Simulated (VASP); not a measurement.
# Zr2CN under changes of volume

One of the cells (12.842 Å³/atom); the others are scaled copies at fixed shape and fractional positions:

```
Zr N C
1.0
     1.65588    0.95602    5.40820
    -1.65588    0.95602    5.40820
     0.00000   -1.91204    5.40820
Zr N C
2 1 1
Direct
  0.25093 0.25093 0.25093
  0.74907 0.74907 0.74907
  0.50000 0.50000 0.50000
  0.00000 0.00000 0.00000
```

The cell comes from a database or a generator and needn't be the stable form of this composition.

* Program: VASP 6.6.1
* Functional: PBE
* Potentials or basis: VASP PAW PBE potentials, release 64 (Zr_sv, N, C)
* Cutoff: 520 eV
* k mesh: 9 × 9 × 9
* Occupations: fermi-dirac, width 0.05 eV
* Spin: no spin polarisation

| volume (Å³/atom) | energy over the lowest point (meV/atom) | pressure (GPa) | largest force (eV/Å) |
| --- | --- | --- | --- |
| 11.835 | 38.64 | 17.5 | 0.202 |
| 12.087 | 15.96 | 11.3 | 0.139 |
| 12.339 | 2.55 | 5.7 | 0.079 |
| 12.842 | 0.00 | -3.9 | 0.029 |
| 13.094 | 9.28 | -8.0 | 0.078 |
| 13.346 | ? | ? | ? |

Q: What does the run at 13.346 Å³/atom give?

A: Energy over the lowest point 24.68 meV/atom; pressure -11.7 GPa; largest force 0.124 eV/Å.

Worked out: A Birch-Murnaghan fit of order 3 (a polynomial in V^(-2/3)) to the other rows has its minimum at 12.63 Å³/atom with B0 = V·E''(V) = 236 GPa and B' = 4.2 at fixed shape and positions, which overstates the stiffness. It gives 24.71 meV/atom at 13.346 Å³/atom, against the run's 24.68, and -dE/dV = -11.6 GPa, against -11.7.

Energies are extrapolated to zero smearing.

Timing: 6 timed runs behind this (PBE equation of state; inputs of 4 atoms) took 2.2 to 3.7 min of wall time each (median 3.1 min), on one MPI rank of AMD EPYC 9R45 (Zen 5). Launch command: `mpirun -np 1 vasp_std > vasp.out`. The hosts were shared with other jobs.
